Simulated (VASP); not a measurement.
# LaAlCuNi3 (P2/m) in VASP: single point with PBEsol

Aim: the single point of LaAlCuNi3 with PBEsol.

Everything below comes from runs of VASP 6.6.1. Logs are shortened: lines on timing, memory, paths and dates and some standing lists are left out, and cuts for length are marked.

## 1. The cell of the first run

It takes space group P2/m (No. 10, monoclinic). The conventional cell has a = 4.942 Å, b = 4.031 Å, c = 5.038 Å, α = 90.00°, β = 118.45°, γ = 90.00°. Within 3.3 Å of Al (site symmetry 2/m) lie 6 Ni at 2.47 Å and 2 Cu at 2.52 Å and 4 La at 3.25 Å. Cu (site symmetry 2/m) has 6 Ni at 2.51 to 2.55 Å and 2 Al at 2.52 Å and 4 La at 3.19 Å within 3.3 Å. Within 3.8 Å of La (site symmetry 2/m) lie 10 Ni at 2.85 to 3.23 Å and 4 Cu at 3.19 Å and 4 Al at 3.25 Å. Within 3.3 Å of Ni (site symmetry m) lie 5 Ni at 2.47 to 3.00 Å and 2 Al at 2.47 Å and 2 Cu at 2.51 Å and 3 La at 2.85 to 2.93 Å. Within 3.3 Å of Ni (site symmetry 2/m) lie 4 Ni at 2.47 Å and 2 Al at 2.47 Å and 2 Cu at 2.55 Å and 4 La at 3.23 Å.

## 2. Single point, PBEsol

The input, INCAR:

```
SYSTEM = LaAlCuNi3
  PREC = Accurate
  ENCUT = 520
  EDIFF = 1E-6
  ISMEAR = 0
  SIGMA = 0.05
  LREAL = .FALSE.
  LASPH = .TRUE.
  NELM = 100
  ALGO = Fast
  ISIF = 2
  LWAVE = .FALSE.
  LCHARG = .FALSE.
  GGA = PS
  NBANDS = 36
```

The input, KPOINTS:

```
regular mesh
0
G
  8 8 8
  0 0 0
```

The input, POSCAR:

```
LaAlCuNi3
1.0
    4.9418312958      0.0000000000     -0.0002522539
    0.0000000000      4.0309954246      0.0000000000
   -2.4002677956      0.0000000000      4.4300281724
Al Cu La Ni
1 1 1 3
Direct
    0.0000000000      0.5000000000      0.0000000000
    0.0000000000      0.5000000000      0.5000000000
    0.5000000000      0.0000000000      0.5000000000
    0.1731878892      0.0000000000      0.8387488487
    0.8268121108      0.0000000000      0.1612511513
    0.5000000000      0.5000000000      0.0000000000
```

Potentials or basis: VASP PAW PBE potentials, release 64 (Al, Cu, La, Ni).

Started as:

```
$ cat potpaw_PBE.64/Al/POTCAR potpaw_PBE.64/Cu/POTCAR potpaw_PBE.64/La/POTCAR potpaw_PBE.64/Ni/POTCAR > POTCAR
$ mpirun -np 1 vasp_std > vasp.out
```

OUTCAR:

```text
SYSTEM = LaAlCuNi3
   PREC = Accurate
   ENCUT = 520
   EDIFF = 1E-6
   ISMEAR = 0
   LREAL = .FALSE.
   LASPH = .TRUE.
   NELM = 100
   ISIF = 2
   GGA = PS

 ion  position               nearest neighbor table
   1  0.000  0.500  0.000-   6 2.47   6 2.47   4 2.47   4 2.47   5 2.47   5 2.47   2 2.52   2 2.52
                             3 3.25   3 3.25   3 3.25   3 3.25
   2  0.000  0.500  0.500-   4 2.51   5 2.51   4 2.51   5 2.51   1 2.52   1 2.52   6 2.55   6 2.55
                             3 3.19   3 3.19   3 3.19   3 3.19
   3  0.500  0.000  0.500-   4 2.85   5 2.85   4 2.93   5 2.93   4 2.93   5 2.93   2 3.19   2 3.19
                             2 3.19   2 3.19   6 3.23   6 3.23   6 3.23   6 3.23   1 3.25   1 3.25
   4  0.173  0.000  0.839-   6 2.47   6 2.47   1 2.47   1 2.47   2 2.51   2 2.51   5 2.84   3 2.85
                             5 2.87   3 2.93   3 2.93   5 3.00
   5  0.827  0.000  0.161-   6 2.47   6 2.47   1 2.47   1 2.47   2 2.51   2 2.51   4 2.84   3 2.85
                             4 2.87   3 2.93   3 2.93   4 3.00
   6  0.500  0.500  0.000-   4 2.47   5 2.47   4 2.47   5 2.47   1 2.47   1 2.47   2 2.55   2 2.55
                             3 3.23   3 3.23   3 3.23   3 3.23

  LATTYP: Found a simple monoclinic cell.
 ALAT       =     4.9418313022
 B/A-ratio  =     0.8156885936
 C/A-ratio  =     1.0195603639
 COS(beta)  =    -0.4764307137

  Lattice vectors:

 A1 = (   4.9418312958,   0.0000000000,  -0.0002522539)
 A2 = (   0.0000000000,   4.0309954246,   0.0000000000)
 A3 = (  -2.4002677956,   0.0000000000,   4.4300281724)

Analysis of symmetry for initial positions (statically):
=====================================================================
 Subroutine PRICEL returns:
 Original cell was already a primitive cell.

 Routine SETGRP: Setting up the symmetry group for a
 simple monoclinic supercell.

 Subroutine GETGRP returns: Found  4 space group operations
 (whereof  4 operations were pure point group operations)
 out of a pool of  4 trial point group operations.

The static configuration has the point symmetry C_2h.

Analysis of symmetry for dynamics (positions and initial velocities):
=====================================================================
 Subroutine PRICEL returns:
 Original cell was already a primitive cell.

 Routine SETGRP: Setting up the symmetry group for a
 simple monoclinic supercell.

 Subroutine GETGRP returns: Found  4 space group operations
 (whereof  4 operations were pure point group operations)
 out of a pool of  4 trial point group operations.

The dynamic configuration has the point symmetry C_2h.

 Subroutine INISYM returns: Found  4 space group operations
 (whereof  4 operations are pure point group operations),
 and found     1 'primitive' translations

----------------------------------------------------------------------------------------

                                     Primitive cell

  volume of cell :      88.2459

  direct lattice vectors                    reciprocal lattice vectors
     4.941831296  0.000000000 -0.000252254     0.202359732  0.000000000  0.109642090
     0.000000000  4.030995425  0.000000000     0.000000000  0.248077682  0.000000000
    -2.400267796  0.000000000  4.430028172     0.000011523  0.000000000  0.225738442

  length of vectors
     4.941831302  4.030995425  5.038495321     0.230153968  0.248077682  0.225738442

  position of ions in fractional coordinates (direct lattice)
     0.000000000  0.500000000  0.000000000
     0.000000000  0.500000000  0.500000000
     0.500000000  0.000000000  0.500000000
     0.173187889  0.000000000  0.838748849
     0.826812111  0.000000000  0.161251151
     0.500000000  0.500000000  0.000000000

  ion indices of the primitive-cell ions
   primitive index   ion index
                 1           1
                 2           2
                 3           3
                 4           4
                 5           5
                 6           6

----------------------------------------------------------------------------------------

 KPOINTS: regular mesh

Automatic generation of k-mesh.
 Grid dimensions read from file:
 generate k-points for:    8    8    8

 Generating k-lattice:

  Cartesian coordinates                     Fractional coordinates (reciprocal lattice)
     0.025294967  0.000000000  0.013705261     0.125000000  0.000000000  0.000000000
     0.000000000  0.031009710  0.000000000     0.000000000  0.125000000  0.000000000
     0.000001440  0.000000000  0.028217305     0.000000000  0.000000000  0.125000000

  Length of vectors
     0.028769246  0.031009710  0.028217305

  Shift w.r.t. Gamma in fractional coordinates (k-lattice)
     0.000000000  0.000000000  0.000000000

 Subroutine IBZKPT returns following result:
 ===========================================

 Found    170 irreducible k-points:

 Following reciprocal coordinates:
            Coordinates               Weight
  0.000000  0.000000  0.000000      1.000000
  0.125000  0.000000  0.000000      2.000000
  0.250000  0.000000  0.000000      2.000000
  0.375000  0.000000  0.000000      2.000000
  0.500000  0.000000  0.000000      1.000000
  0.000000  0.125000  0.000000      2.000000
[... 16 lines left out ...]
  0.250000  0.500000  0.000000      2.000000
  0.375000  0.500000  0.000000      2.000000
 [... further k-points ...]
   k-points           NKPTS =    170   k-points in BZ     NKDIM =    170   number of bands    NBANDS=     36
   number of dos      NEDOS =    301   number of ions     NIONS =      6
   total plane-waves  NPLWV =  48000
   dimension x,y,z NGX =    40 NGY =   30 NGZ =   40
   dimension x,y,z NGXF=    80 NGYF=   60 NGZF=   80
   ions per type =               1   1   1   3
   NGX,Y,Z   is equivalent  to a cutoff of  13.46, 12.37, 13.20 a.u.
   NGXF,Y,Z  is equivalent  to a cutoff of  26.91, 24.75, 26.40 a.u.
 SYSTEM =  LaAlCuNi3
   PREC   = accura    normal or accurate (medium, high low for compatibility)
   ISTART =      0    job   : 0-new  1-cont  2-samecut
   ICHARG =      2    charge: 1-file 2-atom 10-const
   ISPIN  =      1    spin polarized calculation?
   LNONCOLLINEAR =      F non collinear calculations
   LSORBIT =      F    spin-orbit coupling
   LASPH  =      T    aspherical Exc in radial PAW
   ENCUT  =  520.0 eV  38.22 Ry    6.18 a.u.   9.19  7.49  9.37*2*pi/ulx,y,z
   NELM   =    100;   NELMIN=  2; NELMDL= -5     # of ELM steps
   EDIFF  = 0.1E-05   stopping-criterion for ELM
   LREAL  =      F    real-space projection
   EDIFFG = 0.1E-04   stopping-criterion for IOM
   NSW    =      0    number of steps for IOM
   IBRION =     -1    ionic relax: 0-MD 1-quasi-New 2-CG
   NFREE  =      0    steps in history (QN), initial steepest desc. (CG)
   ISIF   =      2    stress and relaxation
   ISYM   =      2    0-nonsym 1-usesym 2-fastsym
   POTIM  = 0.5000    time-step for ionic-motion
   TEBEG  =    0.0;   TEEND  =   0.0 temperature during run
   PSTRESS=    0.0 pullay stress
   NELECT =      55.0000    total number of electrons
   NUPDOWN=      -1.0000    fix difference up-down
   EMIN   =  10.00;   EMAX   =-10.00  energy-range for DOS
   EFERMI =   0.00;   METHOD = LEGACY
   ISMEAR =     0;   SIGMA  =   0.05  broadening in eV -4-tet -1-fermi 0-gaus
   EFERMI_NEDOS =   21; number of points for ismear=-14 and -15
   IALGO  =     68    algorithm
   IMIX   =      4    mixing-type and parameters
     AMIX     =   0.40;   BMIX     =  1.00
     AMIX_MAG =   1.60;   BMIX_MAG =  1.00
  volume/ion in A,a.u.               =      14.71        99.25
  Fermi-wavevector in a.u.,A,eV,Ry     =   1.398398  2.642589 26.606428  1.955517
  Thomas-Fermi vector in A             =   2.521560
   LORBIT       =      0    0 simple, 1 ext, 2 COOP (PROOUT), +10 PAW based schemes
   GGA     = PS    functional components
   LHFCALC =     F    Hartree Fock is set to
   AEXX    =    0.0000 exact exchange contribution
   IVDW    =     0    specifies the selected vdW correction
   LEPSILON=     F    determine dielectric tensor
   LRPA    =     F    only Hartree local field effects (RPA)
 non-spin polarized calculation
 RMM-DIIS sequential band-by-band and
 Gauss-broadening in eV      SIGMA  =   0.05
  energy-cutoff  :      520.00
  volume of cell :       88.25
 maximum number of plane-waves:      2397
 NGX is ok and might be reduce to    40
   NGX = 19   NGY = 15   NGZ = 19

 number of electron      54.9999996 magnetization

 Free energy of the ion-electron system (eV)
  ---------------------------------------------------
  ext. energy  EPLUGINS =         0.00000000
  ---------------------------------------------------
  free energy    TOTEN  =       -34.57491534 eV

  energy without entropy =      -34.57086543  energy(sigma->0) =      -34.57289039

 E-fermi :   9.1377     XC(G=0): -11.9940

 val. band max:        9.1327331964   @ k =   0.5000   0.3750   0.3750
 cond. band min:       9.1433997357   @ k =   0.2500   0.5000   0.5000
 fundamental gap:      0.0106665392
 Fermi energy:         9.1376868637

 k-point     1 :       0.0000    0.0000    0.0000
  band No.  band energies     occupation
      1     -22.6631      2.00000
      2      -6.6460      2.00000
      3      -6.5804      2.00000
      4      -6.3505      2.00000
      5       0.5321      2.00000
      6       4.6871      2.00000
[... 28 lines left out ...]
     35      12.2469      0.00000
     36      12.6153      0.00000

 k-point     2 :       0.1250    0.0000    0.0000
  band No.  band energies     occupation
      1     -22.6621      2.00000
      2      -6.6737      2.00000
      3      -6.5866      2.00000
      4      -6.3498      2.00000
      5       0.6991      2.00000
      6       4.6982      2.00000
[... 28 lines left out ...]
     35      12.2477      0.00000
     36      12.4165      0.00000

 k-point     3 :       0.2500    0.0000    0.0000
  band No.  band energies     occupation
      1     -22.6597      2.00000
      2      -6.7411      2.00000
      3      -6.5983      2.00000
      4      -6.3482      2.00000
      5       1.1556      2.00000
      6       4.2254      2.00000
[... 28 lines left out ...]
     35      12.2178      0.00000
     36      12.3677      0.00000

 k-point     4 :       0.3750    0.0000    0.0000
  band No.  band energies     occupation
      1     -22.6572      2.00000
      2      -6.8065      2.00000
      3      -6.6087      2.00000
      4      -6.3467      2.00000
      5       1.7691      2.00000
      6       3.5994      2.00000
[... 28 lines left out ...]
     35      12.2220      0.00000
     36      12.3636      0.00000

 k-point     5 :       0.5000    0.0000    0.0000
  band No.  band energies     occupation
      1     -22.6562      2.00000
      2      -6.8328      2.00000
      3      -6.6128      2.00000
      4      -6.3460      2.00000
      5       2.1719      2.00000
      6       3.2200      2.00000
[... 655 lines left out ...]
 k-point    22 :       0.1250    0.5000    0.0000
  band No.  band energies     occupation
      1     -22.6288      2.00000
      2      -6.8893      2.00000
      3      -6.6000      2.00000
      4      -6.5353      2.00000
      5       2.4097      2.00000
      6       3.8878      2.00000
[... 28 lines left out ...]
     35      12.3198      0.00000
     36      12.3677      0.00000

 k-point    23 :       0.2500    0.5000    0.0000
  band No.  band energies     occupation
      1     -22.6268      2.00000
      2      -6.8714      2.00000
      3      -6.6466      2.00000
      4      -6.5406      2.00000
      5       2.4224      2.00000
      6       4.3454      2.00000
[... 28 lines left out ...]
     35      12.3233      0.00000
     36      12.3514      0.00000

 k-point    24 :       0.3750    0.5000    0.0000
  band No.  band energies     occupation
      1     -22.6249      2.00000
      2      -6.8534      2.00000
      3      -6.6920      2.00000
      4      -6.5455      2.00000
      5       2.4422      2.00000
      6       4.8497      2.00000
[... 28 lines left out ...]
     35      12.3177      0.00000
     36      12.3519      0.00000

 [... further k-points ...]
[... 5 lines left out ...]
  --------------------------------------------------------------------------------------
  -------------------------------------------------------------------------------------
  Total        0.0607162      0.1429713      0.1341821      0.0000000      0.0000000      0.0351893
  in kB        1.1023526      2.5957606      2.4361860      0.0000000      0.0000000      0.6388898
  external PRESSURE =       2.0447664 kB  Pullay stress =       0.0000000 kB

 VOLUME and BASIS-vectors are now :
 -----------------------------------------------------------------------------
  energy-cutoff  :      520.00
  volume of cell :       88.25
      direct lattice vectors                 reciprocal lattice vectors
     4.941831296  0.000000000 -0.000252254     0.202359732  0.000000000  0.109642090
     0.000000000  4.030995425  0.000000000     0.000000000  0.248077682  0.000000000
    -2.400267796  0.000000000  4.430028172     0.000011523  0.000000000  0.225738442

 POSITION                                       TOTAL-FORCE (eV/Angst)
 -----------------------------------------------------------------------------------
      0.00000      2.01550      0.00000         0.000000      0.000000      0.000000
     -1.20013      2.01550      2.21501         0.000000      0.000000      0.000000
      1.27078      0.00000      2.21489        -0.000000      0.000000      0.000000
     -1.15736      0.00000      3.71564        -0.010271     -0.000000      0.007593
      3.69892      0.00000      0.71414         0.010271      0.000000     -0.007593
      2.47092      2.01550     -0.00013         0.000000      0.000000      0.000000
 -----------------------------------------------------------------------------------
    total drift:                               -0.000000      0.000000      0.000000

  FREE ENERGIE OF THE ION-ELECTRON SYSTEM (eV)
  ---------------------------------------------------
  free  energy   TOTEN  =       -34.5749153433 eV

  energy  without entropy=      -34.5708654269  energy(sigma->0) =      -34.57289039
```

Run time: 35 min. Hardware: 1 thread of Intel Xeon Platinum 8259CL at 2.50GHz (Skylake/Cascade Lake), shared host; peak memory 0.69 GiB.

What came out:

```yaml
Free_energy: -34.5749 eV
Pressure: 0.2 GPa
Largest_force: 0.013 eV/Å
```

Forces on the atoms (eV/Å):
```
Al   0.000  0.000  0.000
Cu   0.000  0.000  0.000
La   0.000  0.000  0.000
Ni  -0.010  0.000  0.008
Ni   0.010  0.000 -0.008
Ni   0.000  0.000  0.000
```

Levels at points of the mesh, in eV from the Fermi level:
```csv
k point,band 26,band 27,band 28,band 29,band 30,band 31
"(0.00, 0.00, 0.00)",-0.32,-0.05,0.19,0.22,0.59,0.97
"(0.50, 0.00, 0.00)",-0.92,-0.58,-0.50,1.28,2.31,2.68
"(0.00, 0.50, 0.00)",-0.74,-0.62,-0.57,-0.33,-0.22,0.51
"(0.50, 0.50, 0.00)",-0.92,-0.78,-0.40,0.56,1.25,1.81
"(0.00, 0.00, 0.50)",-0.84,-0.79,-0.02,0.85,2.34,2.74
"(0.50, 0.00, 0.50)",-0.81,-0.50,0.49,0.52,1.77,2.60
"(0.00, 0.50, 0.50)",-0.89,-0.78,-0.43,0.70,1.10,1.78
"(0.50, 0.50, 0.50)",-0.73,-0.66,-0.31,0.81,1.47,1.63
```

Caveat: the PAW data sets were made with another functional, which shifts forces and pressure a little; spin-orbit coupling is left out, which moves the levels of the heavy elements.
